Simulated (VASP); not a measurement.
# Be3N2 (P-3m1) in VASP: further runs

Be3N2 is run at these levels: LDA, PBEsol, r2SCAN; tasks: single point.

All numbers are computed with VASP 6.6.1; they aren't measurements. Logs are shortened: lines on timing, memory, paths and dates and some standing lists are left out, and cuts for length are marked.

## Step 1: The cell of the first run

It takes space group P-3m1 (No. 164, trigonal). The conventional cell has a = 2.818 Å, b = 2.818 Å, c = 4.667 Å, α = 90.00°, β = 90.00°, γ = 120.00°. Be (site symmetry -3m) has 6 N at 2.01 Å and 6 Be at 2.31 Å within 2.7 Å. Within 2.2 Å of Be (site symmetry 3m) lie 4 N at 1.69 to 1.85 Å and 3 Be at 2.14 Å. N (site symmetry 3m) has 7 Be at 1.69 to 2.01 Å within 2.2 Å.

## Step 2: Single point, LDA

INCAR reads:

```
SYSTEM = Be3N2
PREC     = Accurate       ! precision mode
ENCUT    = 520            ! plane-wave cutoff, eV
EDIFF    = 1E-6           ! SCF threshold, eV
ISMEAR   = 0              ! smearing method
SIGMA    = 0.01           ! smearing width, eV
LREAL    = .FALSE.        ! projectors in reciprocal space
LASPH    = .TRUE.         ! aspherical terms in the spheres
NELM     = 80             ! most SCF steps
ALGO     = Normal         ! electronic algorithm
ISIF     = 2              ! what is computed and relaxed
LWAVE    = .FALSE.        ! write WAVECAR
LCHARG   = .TRUE.         ! write CHGCAR
LELF     = .TRUE.         ! ELF
LVHAR    = .TRUE.       
NBANDS   = 16             ! bands
```

KPOINTS reads:

```
regular mesh
0
G
  8 8 4
  0 0 0
```

POSCAR reads:

```
Be3N2
1.0
    2.8177780000      0.0000000000      0.0000000000
   -1.4088890000      2.4402673302      0.0000000000
    0.0000000000      0.0000000000      4.6670220000
Be N
3 2
Direct
    0.0000000000      0.0000000000      0.0000000000
    0.6666666667      0.3333333333      0.6496330000
    0.3333333333      0.6666666667      0.3503670000
    0.3333333333      0.6666666667      0.7470580000
    0.6666666667      0.3333333333      0.2529420000
```

Potentials or basis: VASP PAW LDA potentials, release 64 (Be, N).

Started as:

```sh
> cat potpaw_LDA.64/Be/POTCAR potpaw_LDA.64/N/POTCAR > POTCAR
> mpirun -np 1 vasp_std > vasp.out
```

OUTCAR:

```text
SYSTEM = Be3N2
   PREC = Accurate
   ENCUT = 520
   EDIFF = 1E-6
   ISMEAR = 0
   LREAL = .FALSE.
   LASPH = .TRUE.
   NELM = 80
   ISIF = 2

 ion  position               nearest neighbor table
   1  0.000  0.000  0.000-   4 2.01   5 2.01   4 2.01   5 2.01   5 2.01   4 2.01   2 2.31   3 2.31
                             3 2.31   2 2.31   3 2.31   2 2.31
   2  0.667  0.333  0.650-   4 1.69   4 1.69   4 1.69   5 1.85   3 2.14   3 2.14   3 2.14   1 2.31
                             1 2.31   1 2.31
   3  0.333  0.667  0.350-   5 1.69   5 1.69   5 1.69   4 1.85   2 2.14   2 2.14   2 2.14   1 2.31
                             1 2.31   1 2.31
   4  0.333  0.667  0.747-   2 1.69   2 1.69   2 1.69   3 1.85   1 2.01   1 2.01   1 2.01
   5  0.667  0.333  0.253-   3 1.69   3 1.69   3 1.69   2 1.85   1 2.01   1 2.01   1 2.01

  LATTYP: Found a hexagonal cell.
 ALAT       =     2.8177780000
 C/A-ratio  =     1.6562773930

  Lattice vectors:

 A1 = (   2.8177780000,   0.0000000000,   0.0000000000)
 A2 = (  -1.4088890000,   2.4402673302,   0.0000000000)
 A3 = (   0.0000000000,   0.0000000000,   4.6670220000)

Analysis of symmetry for initial positions (statically):
=====================================================================
 Subroutine PRICEL returns:
 Original cell was already a primitive cell.

 Routine SETGRP: Setting up the symmetry group for a
 hexagonal supercell.

 Subroutine GETGRP returns: Found 12 space group operations
 (whereof 12 operations were pure point group operations)
 out of a pool of 24 trial point group operations.

The static configuration has the point symmetry D_3d.

Analysis of symmetry for dynamics (positions and initial velocities):
=====================================================================
 Subroutine PRICEL returns:
 Original cell was already a primitive cell.

 Routine SETGRP: Setting up the symmetry group for a
 hexagonal supercell.

 Subroutine GETGRP returns: Found 12 space group operations
 (whereof 12 operations were pure point group operations)
 out of a pool of 24 trial point group operations.

The dynamic configuration has the point symmetry D_3d.

 Subroutine INISYM returns: Found 12 space group operations
 (whereof 12 operations are pure point group operations),
 and found     1 'primitive' translations

----------------------------------------------------------------------------------------

                                     Primitive cell

  volume of cell :      32.0911

  direct lattice vectors                    reciprocal lattice vectors
     2.817778000  0.000000000  0.000000000     0.354889562  0.204895584  0.000000000
    -1.408889000  2.440267330  0.000000000     0.000000000  0.409791168  0.000000000
     0.000000000  0.000000000  4.667022000     0.000000000  0.000000000  0.214269399

  length of vectors
     2.817778000  2.817778000  4.667022000     0.409791168  0.409791168  0.214269399

  position of ions in fractional coordinates (direct lattice)
     0.000000000  0.000000000  0.000000000
     0.666666667  0.333333333  0.649633000
     0.333333333  0.666666667  0.350367000
     0.333333333  0.666666667  0.747058000
     0.666666667  0.333333333  0.252942000

  ion indices of the primitive-cell ions
   primitive index   ion index
                 1           1
                 2           2
                 3           3
                 4           4
                 5           5

----------------------------------------------------------------------------------------

 KPOINTS: regular mesh

Automatic generation of k-mesh.
 Grid dimensions read from file:
 generate k-points for:    8    8    4

 Generating k-lattice:

  Cartesian coordinates                     Fractional coordinates (reciprocal lattice)
     0.044361195  0.025611948  0.000000000     0.125000000  0.000000000  0.000000000
     0.000000000  0.051223896  0.000000000     0.000000000  0.125000000  0.000000000
     0.000000000  0.000000000  0.053567350     0.000000000  0.000000000  0.250000000

  Length of vectors
     0.051223896  0.051223896  0.053567350

  Shift w.r.t. Gamma in fractional coordinates (k-lattice)
     0.000000000  0.000000000  0.000000000

 Subroutine IBZKPT returns following result:
 ===========================================

 Found     35 irreducible k-points:

 Following reciprocal coordinates:
            Coordinates               Weight
  0.000000  0.000000  0.000000      1.000000
  0.125000 -0.000000  0.000000      6.000000
  0.250000 -0.000000  0.000000      6.000000
  0.375000 -0.000000  0.000000      6.000000
  0.500000 -0.000000  0.000000      3.000000
  0.125000  0.125000  0.000000      6.000000
[... 16 lines left out ...]
 -0.125000  0.500000  0.250000     12.000000
  0.250000  0.250000  0.250000     12.000000
 [... further k-points ...]
   k-points           NKPTS =     35   k-points in BZ     NKDIM =     35   number of bands    NBANDS=     16
   number of dos      NEDOS =    301   number of ions     NIONS =      5
   total plane-waves  NPLWV =  20736
   dimension x,y,z NGX =    24 NGY =   24 NGZ =   36
   dimension x,y,z NGXF=    48 NGYF=   48 NGZF=   72
   ions per type =               3   2
   NGX,Y,Z   is equivalent  to a cutoff of  14.16, 14.16, 12.82 a.u.
   NGXF,Y,Z  is equivalent  to a cutoff of  28.32, 28.32, 25.65 a.u.
 SYSTEM =  Be3N2
   PREC   = accura    normal or accurate (medium, high low for compatibility)
   ISTART =      0    job   : 0-new  1-cont  2-samecut
   ICHARG =      2    charge: 1-file 2-atom 10-const
   ISPIN  =      1    spin polarized calculation?
   LNONCOLLINEAR =      F non collinear calculations
   LSORBIT =      F    spin-orbit coupling
   LASPH  =      T    aspherical Exc in radial PAW
   ENCUT  =  520.0 eV  38.22 Ry    6.18 a.u.   5.24  5.24  8.68*2*pi/ulx,y,z
   NELM   =     80;   NELMIN=  2; NELMDL= -5     # of ELM steps
   EDIFF  = 0.1E-05   stopping-criterion for ELM
   LREAL  =      F    real-space projection
   EDIFFG = 0.1E-04   stopping-criterion for IOM
   NSW    =      0    number of steps for IOM
   IBRION =     -1    ionic relax: 0-MD 1-quasi-New 2-CG
   NFREE  =      0    steps in history (QN), initial steepest desc. (CG)
   ISIF   =      2    stress and relaxation
   ISYM   =      2    0-nonsym 1-usesym 2-fastsym
   POTIM  = 0.5000    time-step for ionic-motion
   TEBEG  =    0.0;   TEEND  =   0.0 temperature during run
   PSTRESS=    0.0 pullay stress
   NELECT =      16.0000    total number of electrons
   NUPDOWN=      -1.0000    fix difference up-down
   EMIN   =  10.00;   EMAX   =-10.00  energy-range for DOS
   EFERMI =   0.00;   METHOD = LEGACY
   ISMEAR =     0;   SIGMA  =   0.01  broadening in eV -4-tet -1-fermi 0-gaus
   EFERMI_NEDOS =   21; number of points for ismear=-14 and -15
   IALGO  =     38    algorithm
   IMIX   =      4    mixing-type and parameters
     AMIX     =   0.40;   BMIX     =  1.00
     AMIX_MAG =   1.60;   BMIX_MAG =  1.00
  volume/ion in A,a.u.               =       6.42        43.31
  Fermi-wavevector in a.u.,A,eV,Ry     =   1.298136  2.453121 22.927949  1.685157
  Thomas-Fermi vector in A             =   2.429484
   LORBIT       =      0    0 simple, 1 ext, 2 COOP (PROOUT), +10 PAW based schemes
   GGA     = CA    functional components
   LHFCALC =     F    Hartree Fock is set to
   AEXX    =    0.0000 exact exchange contribution
   IVDW    =     0    specifies the selected vdW correction
   LEPSILON=     F    determine dielectric tensor
   LRPA    =     F    only Hartree local field effects (RPA)
 non-spin polarized calculation
 Gauss-broadening in eV      SIGMA  =   0.01
  energy-cutoff  :      520.00
  volume of cell :       32.09
 maximum number of plane-waves:       881
 NGX is ok and might be reduce to    24
   NGX = 11   NGY = 11   NGZ = 17

 number of electron      15.9999998 magnetization

 Free energy of the ion-electron system (eV)
  ---------------------------------------------------
  ext. energy  EPLUGINS =         0.00000000
  ---------------------------------------------------
  free energy    TOTEN  =       -35.95568908 eV

  energy without entropy =      -35.95568908  energy(sigma->0) =      -35.95568908

 E-fermi :   6.8208     XC(G=0): -11.9329

 val. band max:        6.7494117103   @ k =   0.1250  -0.0000   0.0000
 cond. band min:      10.9980258315   @ k =   0.5000  -0.0000   0.5000
 fundamental gap:      4.2486141213
 Fermi energy:         6.8208108610

 k-point     1 :       0.0000    0.0000    0.0000
  band No.  band energies     occupation
      1     -10.1358      2.00000
      2      -7.5220      2.00000
      3      -1.4662      2.00000
      4       5.3004      2.00000
      5       5.3004      2.00000
      6       6.4181      2.00000
[... 8 lines left out ...]
     15      17.9007      0.00000
     16      19.9956      0.00000

 k-point     2 :       0.1250   -0.0000    0.0000
  band No.  band energies     occupation
      1      -9.9082      2.00000
      2      -7.3610      2.00000
      3      -1.2176      2.00000
      4       4.0521      2.00000
      5       4.7390      2.00000
      6       5.5687      2.00000
[... 8 lines left out ...]
     15      18.2379      0.00000
     16      18.7165      0.00000

 k-point     3 :       0.2500   -0.0000    0.0000
  band No.  band energies     occupation
      1      -9.2543      2.00000
      2      -6.9636      2.00000
      3      -0.5123      2.00000
      4       1.8866      2.00000
      5       3.7072      2.00000
      6       3.7717      2.00000
[... 8 lines left out ...]
     15      18.9984      0.00000
     16      19.2491      0.00000
[... 362 lines left out ...]
 k-point    23 :      -0.1250    0.5000    0.2500
  band No.  band energies     occupation
      1      -7.5970      2.00000
      2      -6.7656      2.00000
      3      -0.6913      2.00000
      4       0.5567      2.00000
      5       2.1267      2.00000
      6       2.9900      2.00000
[... 8 lines left out ...]
     15      20.1515      0.00000
     16      20.9850      0.00000

 k-point    24 :       0.2500    0.2500    0.2500
  band No.  band energies     occupation
      1      -7.6339      2.00000
      2      -6.7527      2.00000
      3       0.0862      2.00000
      4       0.3489      2.00000
      5       1.9025      2.00000
      6       2.4809      2.00000
[... 8 lines left out ...]
     15      19.6962      0.00000
     16      21.1197      0.00000

 [... further k-points ...]

------------------------ aborting loop because EDIFF is reached ----------------------------------------

  FORCE on cell =-STRESS in cart. coord.  units (eV):
  Direction    XX          YY          ZZ          XY          YZ          ZX
  --------------------------------------------------------------------------------------
  -------------------------------------------------------------------------------------
  Total       -1.9482236     -1.9482236     -1.7854746      0.0000000      0.0000000     -0.0000000
  in kB      -97.2669616    -97.2669616    -89.1415604      0.0000000      0.0000000     -0.0000000
  external PRESSURE =     -94.5584945 kB  Pullay stress =       0.0000000 kB

 VOLUME and BASIS-vectors are now :
 -----------------------------------------------------------------------------
  energy-cutoff  :      520.00
  volume of cell :       32.09
      direct lattice vectors                 reciprocal lattice vectors
     2.817778000  0.000000000  0.000000000     0.354889562  0.204895584  0.000000000
    -1.408889000  2.440267330  0.000000000     0.000000000  0.409791168  0.000000000
     0.000000000  0.000000000  4.667022000     0.000000000  0.000000000  0.214269399

 POSITION                                       TOTAL-FORCE (eV/Angst)
 -----------------------------------------------------------------------------------
      0.00000      0.00000      0.00000        -0.000000      0.000000      0.000000
      1.40889      0.81342      3.03185        -0.000000     -0.000000      0.006614
     -0.00000      1.62684      1.63517         0.000000      0.000000     -0.006614
     -0.00000      1.62684      3.48654         0.000000     -0.000000     -0.097780
      1.40889      0.81342      1.18049        -0.000000      0.000000      0.097780
 -----------------------------------------------------------------------------------
    total drift:                                0.000000     -0.000000     -0.000000

  FREE ENERGIE OF THE ION-ELECTRON SYSTEM (eV)
  ---------------------------------------------------
  free  energy   TOTEN  =       -35.9556890773 eV

  energy  without entropy=      -35.9556890773  energy(sigma->0) =      -35.95568908
```

Run time: 27 s. Hardware: 1 thread of Intel Xeon 8259CL, shared host; peak memory 0.14 GiB.

Results:

```yaml
Free_energy: -35.9557 eV
Pressure: -9.5 GPa
Largest_force: 0.098 eV/Å
Band_gap_on_the_k_mesh: 4.25 eV (least direct gap 5.99 eV)
```

Forces on the atoms (eV/Å):
```
Be   0.000  0.000  0.000
Be   0.000  0.000  0.007
Be   0.000  0.000 -0.007
N    0.000  0.000 -0.098
N    0.000  0.000  0.098
```

Stress tensor (GPa, compression positive):
```
-9.73  0.00  0.00
 0.00 -9.73  0.00
 0.00  0.00 -8.91
```

Levels at points of the mesh, in eV from the valence-band top:
```tsv
k point	band 5	band 6	band 7	band 8	band 9	band 10	band 11	band 12
(0.00, 0.00, 0.00)	-1.45	-0.33	-0.33	-0.02	6.50	7.17	8.21	8.21
(0.50, 0.00, 0.00)	-4.82	-3.97	-2.57	-1.53	5.81	7.42	8.03	8.64
(0.00, 0.00, 0.50)	-1.23	-1.23	-0.53	-0.53	6.67	7.80	7.80	8.94
(0.50, 0.00, 0.50)	-3.15	-2.73	-2.40	-2.33	4.25	7.01	7.71	8.81
```

Caveat: the cell stands under tension. A k mesh can miss the band edges.

(Continued in part 2 of 2.)
